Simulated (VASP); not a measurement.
# Si (P6_3/mmc) in VASP: notebook, part 2 of 2

VASP 6.6.1. Earlier steps stand in the parts before.

## 6. Single point, PBEsol

The input, INCAR:

```
SYSTEM = Si
PREC = Accurate
ENCUT = 520
EDIFF = 1E-6
ISMEAR = 0
SIGMA = 0.1
LREAL = .FALSE.
LASPH = .TRUE.
NELM = 60
ALGO = Normal
ISIF = 2
LWAVE = .FALSE.
LCHARG = .TRUE.
GGA = PS
LELF = .TRUE.
LVHAR = .TRUE.
NBANDS = 11
```

The input, KPOINTS:

```
regular mesh
0
G
  6 6 4
  0 0 0
```

The input, POSCAR:

```
Si
1.0
    3.1514818068      0.0000000000      0.0000000000
   -1.5757409034      2.7292633042      0.0000000000
    0.0000000000      0.0000000000      5.1150218733
Si
2
Direct
    0.3333333333      0.6666666667      0.2500000000
    0.6666666667      0.3333333333      0.7500000000
```

Potentials or basis: VASP PAW PBE potentials, release 64 (Si).

On the command line:

```bash
$ cat potpaw_PBE.64/Si/POTCAR > POTCAR
$ mpirun -np 1 vasp_std > vasp.out
```

OUTCAR:

```text
SYSTEM = Si
   PREC = Accurate
   ENCUT = 520
   EDIFF = 1E-6
   ISMEAR = 0
   LREAL = .FALSE.
   LASPH = .TRUE.
   NELM = 60
   ISIF = 2
   GGA = PS

 ion  position               nearest neighbor table
   1  0.333  0.667  0.250-   2 3.14   2 3.14   2 3.14   2 3.14   2 3.14   2 3.14
   2  0.667  0.333  0.750-   1 3.14   1 3.14   1 3.14   1 3.14   1 3.14   1 3.14

  LATTYP: Found a hexagonal cell.
 ALAT       =     3.1514818068
 C/A-ratio  =     1.6230529595

  Lattice vectors:

 A1 = (   3.1514818068,   0.0000000000,   0.0000000000)
 A2 = (  -1.5757409034,   2.7292633042,   0.0000000000)
 A3 = (   0.0000000000,   0.0000000000,   5.1150218733)

Analysis of symmetry for initial positions (statically):
=====================================================================
 Subroutine PRICEL returns:
 Original cell was already a primitive cell.

 Routine SETGRP: Setting up the symmetry group for a
 hexagonal supercell.

 Subroutine GETGRP returns: Found 24 space group operations
 (whereof 12 operations were pure point group operations)
 out of a pool of 24 trial point group operations.

The static configuration has the point symmetry D_3d.
 The point group associated with its full space group is D_6h.

Analysis of symmetry for dynamics (positions and initial velocities):
=====================================================================
 Subroutine PRICEL returns:
 Original cell was already a primitive cell.

 Routine SETGRP: Setting up the symmetry group for a
 hexagonal supercell.

 Subroutine GETGRP returns: Found 24 space group operations
 (whereof 12 operations were pure point group operations)
 out of a pool of 24 trial point group operations.

The dynamic configuration has the point symmetry D_3d.
 The point group associated with its full space group is D_6h.

 Subroutine INISYM returns: Found 24 space group operations
 (whereof 12 operations are pure point group operations),
 and found     1 'primitive' translations

[... 119 lines left out ...]
   LEPSILON=     F    determine dielectric tensor
   LRPA    =     F    only Hartree local field effects (RPA)
 non-spin polarized calculation
 Gauss-broadening in eV      SIGMA  =   0.10
  energy-cutoff  :      520.00
  volume of cell :       44.00
 maximum number of plane-waves:      1197
 NGX is ok and might be reduce to    24
   NGX = 11   NGY = 11   NGZ = 19

 number of electron       7.9999999 magnetization

 Free energy of the ion-electron system (eV)
  ---------------------------------------------------
  ext. energy  EPLUGINS =         0.00000000
  ---------------------------------------------------
  free energy    TOTEN  =        -9.48160404 eV

  energy without entropy =       -9.47594974  energy(sigma->0) =       -9.47877689

 E-fermi :   5.4533     XC(G=0):  -9.6420

 val. band max:        5.0171784598   @ k =   0.3333   0.3333   0.0000
 cond. band min:       5.4600415950   @ k =   0.1667   0.1667   0.2500
 fundamental gap:      0.4428631351
 Fermi energy:         5.4532962501

 k-point     1 :       0.0000    0.0000    0.0000
  band No.  band energies     occupation
      1      -5.7194      2.00000
      2      -1.2567      2.00000
      3       0.8290      2.00000
      4      10.6094      0.00000
      5      10.6094      0.00000
      6      12.0211      0.00000
      7      12.0211      0.00000
      8      12.4807      0.00000
      9      14.5606      0.00000
     10      15.6315      0.00000
     11      16.0091      0.00000
[... 267 lines left out ...]
 k-point    21 :       0.3333    0.3333    0.5000
  band No.  band energies     occupation
      1       0.3933      2.00000
      2       0.3933      2.00000
      3       2.4165      2.00000
      4       2.4165      2.00000
      5       3.3569      2.00000
      6       3.3569      2.00000
      7      10.2180      0.00000
      8      10.2180      0.00000
      9      13.9255      0.00000
     10      13.9255      0.00000
     11      14.8014      0.00000

------------------------ aborting loop because EDIFF is reached ----------------------------------------

  FORCE on cell =-STRESS in cart. coord.  units (eV):
  Direction    XX          YY          ZZ          XY          YZ          ZX
  --------------------------------------------------------------------------------------
  -------------------------------------------------------------------------------------
  Total       -4.8508917     -4.8508917     -4.7410575      0.0000000      0.0000000      0.0000000
  in kB     -176.6543862   -176.6543861   -172.6545669      0.0000000      0.0000000      0.0000000
  external PRESSURE =    -175.3211131 kB  Pullay stress =       0.0000000 kB

 VOLUME and BASIS-vectors are now :
 -----------------------------------------------------------------------------
  energy-cutoff  :      520.00
  volume of cell :       44.00
      direct lattice vectors                 reciprocal lattice vectors
     3.151481807  0.000000000  0.000000000     0.317311050  0.183199620  0.000000000
    -1.575740903  2.729263304  0.000000000     0.000000000  0.366399240  0.000000000
     0.000000000  0.000000000  5.115021873     0.000000000  0.000000000  0.195502585

 POSITION                                       TOTAL-FORCE (eV/Angst)
 -----------------------------------------------------------------------------------
     -0.00000      1.81951      1.27876         0.000000      0.000000      0.000000
      1.57574      0.90975      3.83627        -0.000000     -0.000000      0.000000
 -----------------------------------------------------------------------------------
    total drift:                               -0.000000      0.000000      0.000000

  FREE ENERGIE OF THE ION-ELECTRON SYSTEM (eV)
  ---------------------------------------------------
  free  energy   TOTEN  =        -9.4816040424 eV

  energy  without entropy=       -9.4759497436  energy(sigma->0) =       -9.47877689
```

Wall time 9.9 s (1 thread of Intel Xeon 8259CL, shared host); peak memory 0.15 GiB.

What came out:

```
Free energy            : -9.4816 eV
Pressure               : -17.5 GPa
Band gap on the k mesh : zero (band 4 reaches 10.61 eV, above the bottom of band 5 at 3.36 eV)
```

Stress tensor (GPa, compression positive):
```
-17.67   0.00   0.00
  0.00 -17.67   0.00
  0.00   0.00 -17.27
```

Caveat: the k points lie up to 0.38 Å⁻¹ apart; the PAW data sets were made with another functional, which shifts forces and pressure a little.

## 7. The runs side by side

| task | cell | k mesh | cutoff (eV) | gap on the mesh (eV) | pressure (GPa) |
| --- | --- | --- | --- | --- | --- |
| single point | a = 3.831, b = 3.831, c = 6.333 Å, angles 90.0, 90.0, 120.0°, 4 atoms | 6 × 6 × 4 | 520 | 0.29 | -0.3 |
| relaxation of cell and atoms | relaxed from a = 2.719, b = 2.719, c = 4.393 Å, angles 90.0, 90.0, 120.0°, 2 atoms | 9 × 9 × 4 | 600 | none | -0.4 |
| single point | a = 2.665, b = 2.665, c = 4.541 Å, angles 90.0, 90.0, 120.0°, 2 atoms | 24 × 24 × 12 | 520 | none | 0.1 |
| single point | a = 2.719, b = 2.719, c = 4.393 Å, angles 90.0, 90.0, 120.0°, 2 atoms | 6 × 6 × 4 | 520 | none | 0.0 |
| single point | a = 3.151, b = 3.151, c = 5.115 Å, angles 90.0, 90.0, 120.0°, 2 atoms | 6 × 6 × 4 | 520 | none | -17.5 |

Alike in all rows: level PBEsol; potentials or basis VASP PAW PBE potentials, release 64 (Si); no spin polarisation; smearing gaussian 0.1 eV.

Caveats: some runs use coarse meshes; the PAW data sets were made with another functional, which shifts forces and pressure a little.

Absolute energies hang on the potentials; compare differences alone.
